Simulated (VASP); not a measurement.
# KCoF3 (Pm-3m) in VASP: a series of runs

KCoF3 is run at these levels: PBEsol; tasks: single point.

All numbers are computed with VASP 6.6.1; they aren't measurements. Logs are shortened: lines on timing, memory, paths and dates and some standing lists are left out, and cuts for length are marked.

## 1. The cell of the first run

It takes space group Pm-3m (No. 221, cubic). The conventional cell has a = 4.031 Å, b = 4.031 Å, c = 4.031 Å, α = 90.00°, β = 90.00°, γ = 90.00°. K (site symmetry m-3m) has 12 F at 2.85 Å and 8 Co at 3.49 Å within 3.8 Å. Co (site symmetry m-3m) has 6 F at 2.02 Å within 2.7 Å. F (site symmetry 4/mmm) has 2 Co at 2.02 Å within 2.7 Å.

## 2. Single point, PBEsol, collinear spin, ferromagnetic start

The input, INCAR:

```
PREC = Accurate
ENCUT = 520
EDIFF = 1E-6
ISMEAR = 0
SIGMA = 0.1
LREAL = F
LASPH = T
NELM = 150
ALGO = Normal
ISIF = 2
LWAVE = F
LCHARG = F
ISPIN = 2
MAGMOM = 0 2.8 0 0 0
LORBIT = 11
LMAXMIX = 4
GGA = PS
NBANDS = 32
```

The input, KPOINTS:

```
Automatic mesh
0
Gamma
  10 10 10
```

The input, POSCAR:

```
KCoF3
1.0
    4.0308138900      0.0000000000      0.0000000000
    0.0000000000      4.0308138900      0.0000000000
    0.0000000000      0.0000000000      4.0308138900
K Co F
1 1 3
Direct
    0.0000000000      0.0000000000      0.0000000000
    0.5000000000      0.5000000000      0.5000000000
    0.0000000000      0.5000000000      0.5000000000
    0.5000000000      0.0000000000      0.5000000000
    0.5000000000      0.5000000000      0.0000000000
```

Potentials or basis: VASP PAW PBE potentials, release 64 (K_sv, Co, F).

Run with:

```
$ cat potpaw_PBE.64/K_sv/POTCAR potpaw_PBE.64/Co/POTCAR potpaw_PBE.64/F/POTCAR > POTCAR
$ mpirun -np 1 vasp_std > vasp.out
```

OUTCAR:

```text
PREC = Accurate
   ENCUT = 520
   EDIFF = 1E-6
   ISMEAR = 0
   LREAL = F
   LASPH = T
   NELM = 150
   ISIF = 2
   ISPIN = 2
   LORBIT = 11
   GGA = PS

 ion  position               nearest neighbor table
   1  0.000  0.000  0.000-   3 2.85   4 2.85   5 2.85   3 2.85   4 2.85   3 2.85   5 2.85   3 2.85
                             4 2.85   5 2.85   4 2.85   5 2.85
   2  0.500  0.500  0.500-   3 2.02   4 2.02   5 2.02   5 2.02   4 2.02   3 2.02
   3  0.000  0.500  0.500-   2 2.02   2 2.02   1 2.85   1 2.85   1 2.85   1 2.85
   4  0.500  0.000  0.500-   2 2.02   2 2.02   1 2.85   1 2.85   1 2.85   1 2.85
   5  0.500  0.500  0.000-   2 2.02   2 2.02   1 2.85   1 2.85   1 2.85   1 2.85

  LATTYP: Found a simple cubic cell.
 ALAT       =     4.0308138900

  Lattice vectors:

 A1 = (   4.0308138900,   0.0000000000,   0.0000000000)
 A2 = (   0.0000000000,   4.0308138900,   0.0000000000)
 A3 = (   0.0000000000,   0.0000000000,   4.0308138900)

Analysis of symmetry for initial positions (statically):
=====================================================================
 Subroutine PRICEL returns:
 Original cell was already a primitive cell.

 Routine SETGRP: Setting up the symmetry group for a
 simple cubic supercell.

 Subroutine GETGRP returns: Found 48 space group operations
 (whereof 48 operations were pure point group operations)
 out of a pool of 48 trial point group operations.

The static configuration has the point symmetry O_h .

Analysis of symmetry for dynamics (positions and initial velocities):
=====================================================================
 Subroutine PRICEL returns:
 Original cell was already a primitive cell.

 Routine SETGRP: Setting up the symmetry group for a
 simple cubic supercell.

 Subroutine GETGRP returns: Found 48 space group operations
 (whereof 48 operations were pure point group operations)
 out of a pool of 48 trial point group operations.

The dynamic configuration has the point symmetry O_h .

Analysis of structural, dynamic, and magnetic symmetry:
=====================================================================
 Subroutine PRICEL returns:
 Original cell was already a primitive cell.

 Routine SETGRP: Setting up the symmetry group for a
 simple cubic supercell.

 Subroutine GETGRP returns: Found 48 space group operations
 (whereof 48 operations were pure point group operations)
 out of a pool of 48 trial point group operations.

The overall configuration has the point symmetry O_h .

 Subroutine INISYM returns: Found 48 space group operations
 (whereof 48 operations are pure point group operations),
 and found     1 'primitive' translations

[... 137 lines left out ...]
   NGX = 15   NGY = 15   NGZ = 15

 number of electron      38.9999955 magnetization       3.0000071

 Free energy of the ion-electron system (eV)
  ---------------------------------------------------
  ext. energy  EPLUGINS =         0.00000000
  ---------------------------------------------------
  free energy    TOTEN  =       -25.46474115 eV

  energy without entropy =      -25.43708291  energy(sigma->0) =      -25.45091203

 E-fermi :   2.6917     XC(G=0): -10.2304

 val. band max:        2.6905459545   @ k =   0.3000   0.3000   0.1000
 cond. band min:       2.6938748657   @ k =   0.4000   0.4000   0.2000
 fundamental gap:      0.0033289113
 Fermi energy:         2.6917037396

 spin component 1

 k-point     1 :       0.0000    0.0000    0.0000
  band No.  band energies     occupation
      1     -26.5613      1.00000
      2     -21.3368      1.00000
      3     -20.7499      1.00000
      4     -20.7499      1.00000
      5     -10.1197      1.00000
      6     -10.1197      1.00000
[... 805 lines left out ...]
     30      15.4799      0.00000
     31      15.9945      0.00000

 [... further k-points ...]

 spin component 2

 k-point     1 :       0.0000    0.0000    0.0000
  band No.  band energies     occupation
      1     -26.5614      1.00000
      2     -21.1535      1.00000
      3     -20.5560      1.00000
      4     -20.5560      1.00000
      5     -10.1194      1.00000
      6     -10.1194      1.00000
[... 805 lines left out ...]
     30      15.6829      0.00000
     31      16.1780      0.00000

 [... further k-points ...]

 [bands above 31 left out]

------------------------ aborting loop because EDIFF is reached ----------------------------------------

  FORCE on cell =-STRESS in cart. coord.  units (eV):
  Direction    XX          YY          ZZ          XY          YZ          ZX
  --------------------------------------------------------------------------------------
  -------------------------------------------------------------------------------------
  Total       -0.0839891     -0.0839891     -0.0839891      0.0000000     -0.0000000      0.0000000
  in kB       -2.0547314     -2.0547314     -2.0547314      0.0000000     -0.0000000      0.0000000
  external PRESSURE =      -2.0547314 kB  Pullay stress =       0.0000000 kB

 VOLUME and BASIS-vectors are now :
 -----------------------------------------------------------------------------
  energy-cutoff  :      520.00
  volume of cell :       65.49
      direct lattice vectors                 reciprocal lattice vectors
     4.030813890  0.000000000  0.000000000     0.248088854  0.000000000  0.000000000
     0.000000000  4.030813890  0.000000000     0.000000000  0.248088854  0.000000000
     0.000000000  0.000000000  4.030813890     0.000000000  0.000000000  0.248088854

 POSITION                                       TOTAL-FORCE (eV/Angst)
 -----------------------------------------------------------------------------------
      0.00000      0.00000      0.00000         0.000000      0.000000      0.000000
      2.01541      2.01541      2.01541         0.000000      0.000000      0.000000
      0.00000      2.01541      2.01541         0.000000      0.000000      0.000000
      2.01541      0.00000      2.01541         0.000000      0.000000      0.000000
      2.01541      2.01541      0.00000         0.000000      0.000000      0.000000
 -----------------------------------------------------------------------------------
    total drift:                                0.000000      0.000000     -0.000000

  FREE ENERGIE OF THE ION-ELECTRON SYSTEM (eV)
  ---------------------------------------------------
  free  energy   TOTEN  =       -25.4647411509 eV

  energy  without entropy=      -25.4370829125  energy(sigma->0) =      -25.45091203

 total charge

# of ion       s       p       d       tot
------------------------------------------
    1        1.953   5.574   0.025   7.552
    2        0.272   0.360   7.127   7.759
    3        1.730   4.350   0.000   6.079
    4        1.730   4.350   0.000   6.079
    5        1.730   4.350   0.000   6.079
--------------------------------------------------
tot          7.415  18.984   7.152  33.550

 magnetization (x)

# of ion       s       p       d       tot
------------------------------------------
    1       -0.000  -0.000  -0.001  -0.001
    2        0.017   0.017   2.657   2.691
    3        0.007   0.084   0.000   0.090
    4        0.007   0.084   0.000   0.090
    5        0.007   0.084   0.000   0.090
--------------------------------------------------
tot          0.038   0.268   2.656   2.962
```

It took 4 min on 1 thread of Intel Xeon Platinum 8488C (Sapphire Rapids), shared host; peak memory 0.31 GiB.

Results:

* Free energy: -25.4647 eV
* Pressure: -0.2 GPa
* Band gap on the k mesh: zero (filled and empty bands overlap)
* Net moment: 3.00 μB per cell
* Site moments: K -0.00; Co +2.69; F +0.09 μB
* Valence electrons inside the program's atomic spheres: K 7.55; Co 7.76; F 6.08

Caveat: the PAW data sets were made with another functional, which shifts forces and pressure a little; a cell with one magnetic atom can't hold antiferromagnetic order, which such compounds often take; semilocal functionals often make such compounds metallic where correlation or magnetic order opens a gap, which also shifts bond lengths. With open d or f shells a metallic result of PBEsol can be an artefact of self-interaction; +U or a hybrid may open a gap.

## 3. Single point, PBEsol, collinear spin, ferromagnetic start

This run uses another cell than the first one, of 13.49 Å³/atom.

The input, INCAR:

```
SYSTEM = KCoF3
PREC = Accurate
ENCUT = 520
EDIFF = 1E-7
ISMEAR = 0
SIGMA = 0.1
LREAL = .False.
LASPH = .True.
NELM = 150
ALGO = Normal
ISIF = 2
LWAVE = .False.
LCHARG = .False.
ISPIN = 2
MAGMOM = 0 2.8 0 0 0
LORBIT = 11
LMAXMIX = 4
GGA = PS
NBANDS = 32
```

The input, KPOINTS:

```
Automatic mesh
0
Gamma
  10 10 10
  0 0 0
```

Edit POSCAR of step 2 so:

```diff
@@ -2,5 +2,5 @@
 1.0
-    4.0308138900      0.0000000000      0.0000000000
-    0.0000000000      4.0308138900      0.0000000000
-    0.0000000000      0.0000000000      4.0308138900
+    4.0710000000      0.0000000000      0.0000000000
+    0.0000000000      4.0710000000      0.0000000000
+    0.0000000000      0.0000000000      4.0710000000
 K Co F
```

Potentials or basis: VASP PAW PBE potentials, release 64 (K_sv, Co, F).

Run with:

```
$ cat potpaw_PBE.64/K_sv/POTCAR potpaw_PBE.64/Co/POTCAR potpaw_PBE.64/F/POTCAR > POTCAR
$ mpirun -np 1 vasp_std > vasp.out
```

OUTCAR:

```text
SYSTEM = KCoF3
   PREC = Accurate
   ENCUT = 520
   EDIFF = 1E-7
   ISMEAR = 0
   LREAL = .False.
   LASPH = .True.
   NELM = 150
   ISIF = 2
   ISPIN = 2
   LORBIT = 11
   GGA = PS

 ion  position               nearest neighbor table
   1  0.000  0.000  0.000-
   2  0.500  0.500  0.500-   3 2.04   4 2.04   5 2.04   5 2.04   4 2.04   3 2.04
   3  0.000  0.500  0.500-   2 2.04   2 2.04
   4  0.500  0.000  0.500-   2 2.04   2 2.04
   5  0.500  0.500  0.000-   2 2.04   2 2.04

  LATTYP: Found a simple cubic cell.
 ALAT       =     4.0710000000

  Lattice vectors:

 A1 = (   4.0710000000,   0.0000000000,   0.0000000000)
 A2 = (   0.0000000000,   4.0710000000,   0.0000000000)
 A3 = (   0.0000000000,   0.0000000000,   4.0710000000)

Analysis of symmetry for initial positions (statically):
[... 1843 lines left out ...]

  FORCE on cell =-STRESS in cart. coord.  units (eV):
  Direction    XX          YY          ZZ          XY          YZ          ZX
  --------------------------------------------------------------------------------------
  -------------------------------------------------------------------------------------
  Total       -1.0583141     -1.0583141     -1.0583141     -0.0000000     -0.0000000     -0.0000000
  in kB      -25.1317006    -25.1317006    -25.1317006     -0.0000000     -0.0000000     -0.0000000
  external PRESSURE =     -25.1317006 kB  Pullay stress =       0.0000000 kB

 VOLUME and BASIS-vectors are now :
 -----------------------------------------------------------------------------
  energy-cutoff  :      520.00
  volume of cell :       67.47
      direct lattice vectors                 reciprocal lattice vectors
     4.071000000  0.000000000  0.000000000     0.245639892  0.000000000  0.000000000
     0.000000000  4.071000000  0.000000000     0.000000000  0.245639892  0.000000000
     0.000000000  0.000000000  4.071000000     0.000000000  0.000000000  0.245639892

 POSITION                                       TOTAL-FORCE (eV/Angst)
 -----------------------------------------------------------------------------------
      0.00000      0.00000      0.00000         0.000000      0.000000      0.000000
      2.03550      2.03550      2.03550         0.000000      0.000000      0.000000
      0.00000      2.03550      2.03550         0.000000      0.000000      0.000000
      2.03550      0.00000      2.03550         0.000000      0.000000      0.000000
      2.03550      2.03550      0.00000         0.000000      0.000000      0.000000
 -----------------------------------------------------------------------------------
    total drift:                                0.000000      0.000000     -0.000000

  FREE ENERGIE OF THE ION-ELECTRON SYSTEM (eV)
  ---------------------------------------------------
  free  energy   TOTEN  =       -25.4517249885 eV

  energy  without entropy=      -25.4228119825  energy(sigma->0) =      -25.43726849

 total charge

# of ion       s       p       d       tot
------------------------------------------
    1        1.952   5.572   0.023   7.548
    2        0.263   0.339   7.106   7.708
    3        1.730   4.343   0.000   6.072
    4        1.730   4.343   0.000   6.072
    5        1.730   4.343   0.000   6.072
--------------------------------------------------
tot          7.404  18.940   7.129  33.473

 magnetization (x)

# of ion       s       p       d       tot
------------------------------------------
    1       -0.000  -0.000  -0.001  -0.001
    2        0.017   0.017   2.660   2.694
    3        0.007   0.082   0.000   0.089
    4        0.007   0.082   0.000   0.089
    5        0.007   0.082   0.000   0.089
--------------------------------------------------
tot          0.037   0.263   2.660   2.960
```

OSZICAR:

```text
N       E                     dE             d eps       ncg     rms          rms(c)
DAV:   1     0.364951259632E+03    0.36495E+03   -0.19333E+04  7168   0.129E+03
DAV:   2     0.337810035504E+01   -0.36157E+03   -0.33730E+03  7800   0.358E+02
DAV:   3    -0.275959276288E+02   -0.30974E+02   -0.30440E+02  8776   0.113E+02
DAV:   4    -0.283879561002E+02   -0.79203E+00   -0.78901E+00 10552   0.167E+01
DAV:   5    -0.283964097232E+02   -0.84536E-02   -0.84496E-02  8888   0.156E+00    0.152E+01
DAV:   6    -0.256203284379E+02    0.27761E+01   -0.15233E+01  9392   0.375E+01    0.157E+01
DAV:   7    -0.254963489975E+02    0.12398E+00   -0.15302E+00  9824   0.168E+01    0.836E+00
DAV:   8    -0.254678535317E+02    0.28495E-01   -0.14249E-01  9576   0.265E+00    0.480E+00
DAV:   9    -0.254502666335E+02    0.17587E-01   -0.21368E-02 10144   0.149E+00    0.440E-01
DAV:  10    -0.254514391946E+02   -0.11726E-02   -0.51218E-03  9920   0.577E-01    0.122E-01
DAV:  11    -0.254516007646E+02   -0.16157E-03   -0.40269E-04 10008   0.224E-01    0.823E-02
DAV:  12    -0.254516928854E+02   -0.92121E-04   -0.67739E-05  8488   0.594E-02    0.481E-02
DAV:  13    -0.254517204795E+02   -0.27594E-04   -0.14385E-05  9008   0.285E-02    0.207E-02
DAV:  14    -0.254517245571E+02   -0.40776E-05   -0.50158E-06  8272   0.146E-02    0.507E-03
DAV:  15    -0.254517249804E+02   -0.42326E-06   -0.55601E-07  8952   0.633E-03    0.161E-03
DAV:  16    -0.254517249885E+02   -0.81245E-08   -0.51816E-08  6104   0.171E-03
   1 F= -.25451725E+02 E0= -.25437268E+02  d E =-.289130E-01  mag=     3.0000
```

stdout:

```text
POSCAR found type information on POSCAR K CoF
 POSCAR found :  3 types and       5 ions
 scaLAPACK will be used
 -----------------------------------------------------------------------------
|                                                                             |
|                                                                             |
|     You enforced a specific xc type in the INCAR file but a different       |
|     I HOPE YOU KNOW WHAT YOU ARE DOING!                                     |
|                                                                             |
 -----------------------------------------------------------------------------

 LDA part: xc-table for (Slater+PW92), standard interpolation
 POSCAR, INCAR and KPOINTS ok, starting setup
 FFT: planning ... GRIDC
 FFT: planning ... GRID_SOFT
 FFT: planning ... GRID
 WAVECAR not read
 entering main loop
```

Wall time 4.4 min (1 thread of Intel Xeon Platinum 8488C (Sapphire Rapids), shared host); peak memory 0.31 GiB.

Results:

| Quantity | Value |
| --- | --- |
| Free energy | -25.4517 eV |
| Pressure | -2.5 GPa |
| Band gap on the k mesh | zero (filled and empty bands overlap) |
| Net moment | 3.00 μB per cell |
| Site moments | K -0.00; Co +2.69; F +0.09 μB |
| Valence electrons inside the program's atomic spheres | K 7.55; Co 7.71; F 6.07 |

Caveat: the PAW data sets were made with another functional, which shifts forces and pressure a little; a cell with one magnetic atom can't hold antiferromagnetic order, which such compounds often take; semilocal functionals often make such compounds metallic where correlation or magnetic order opens a gap, which also shifts bond lengths. With open d or f shells a metallic result of PBEsol can be an artefact of self-interaction; +U or a hybrid may open a gap.

## 4. Single point, PBEsol, collinear spin, ferromagnetic start (12.71 Å³/atom)

This run uses another cell than the first one, of 12.71 Å³/atom.

The input, INCAR:

```
SYSTEM = KCoF3
PREC = Accurate ; ENCUT = 520
EDIFF = 1E-6 ; ISMEAR = 0
SIGMA = 0.1 ; LREAL = .False.
LASPH = .True. ; NELM = 150
ALGO = Normal ; ISIF = 2
LWAVE = .False. ; LCHARG = .False.
ISPIN = 2 ; MAGMOM = 0 2.8 0 0 0
LORBIT = 11 ; LMAXMIX = 4
GGA = PS ; NBANDS = 32
```

The input, KPOINTS:

```
regular mesh
0
Gamma
  10 10 10
  0 0 0
```

Edit POSCAR of step 3 so:

```diff
@@ -2,5 +2,5 @@
 1.0
-    4.0710000000      0.0000000000      0.0000000000
-    0.0000000000      4.0710000000      0.0000000000
-    0.0000000000      0.0000000000      4.0710000000
+    3.9900958143      0.0000000000      0.0000000000
+    0.0000000000      3.9900958143      0.0000000000
+    0.0000000000      0.0000000000      3.9900958143
 K Co F
```

Run with:

```
$ cat potpaw_PBE.64/K_sv/POTCAR potpaw_PBE.64/Co/POTCAR potpaw_PBE.64/F/POTCAR > POTCAR
$ mpirun -np 1 vasp_std > vasp.out
```

Wall time 1.8 min (1 thread of AMD EPYC 9R45 (Zen 5), shared host); peak memory 0.28 GiB.

Results (log left out):

* Free energy: -25.4468 eV
* Pressure: 2.5 GPa
* Band gap on the k mesh: zero (filled and empty bands overlap)
* Net moment: 3.00 μB per cell
* Site moments: K -0.00; Co +2.69; F +0.09 μB
* Valence electrons inside the program's atomic spheres: K 7.56; Co 7.82; F 6.09

Levels at points of the mesh, in eV from the Fermi level:
Spin up:
```csv
k point,band 18,band 19,band 20,band 21,band 22,band 23,band 24,band 25
"(0.00, 0.00, 0.00)",-2.82,-2.78,-2.78,-2.78,2.64,6.12,6.12,8.70
"(0.50, 0.00, 0.00)",-2.77,-2.07,-2.07,-1.55,5.80,5.98,7.13,8.77
"(0.50, 0.50, 0.00)",-2.07,-2.07,-1.81,-0.28,6.62,7.71,8.31,8.31
"(0.50, 0.50, 0.50)",-1.78,-1.78,-0.28,-0.28,6.27,6.27,6.27,9.89
```
Spin down:
```tsv
k point	band 15	band 16	band 17	band 18	band 19	band 20	band 21	band 22
(0.00, 0.00, 0.00)	-4.37	-4.37	-0.65	-0.65	-0.65	0.71	0.71	2.90
(0.50, 0.00, 0.00)	-4.57	-4.57	-0.62	-0.06	-0.05	0.72	1.54	6.04
(0.50, 0.50, 0.00)	-4.92	-4.03	-0.05	-0.05	0.26	1.04	2.67	6.88
(0.50, 0.50, 0.50)	-4.01	-4.01	0.28	0.28	0.28	2.67	2.67	6.36
```

Caveat: the PAW data sets were made with another functional, which shifts forces and pressure a little; a cell with one magnetic atom can't hold antiferromagnetic order, which such compounds often take; semilocal functionals often make such compounds metallic where correlation or magnetic order opens a gap, which also shifts bond lengths.

(Continued in part 2 of 2.)
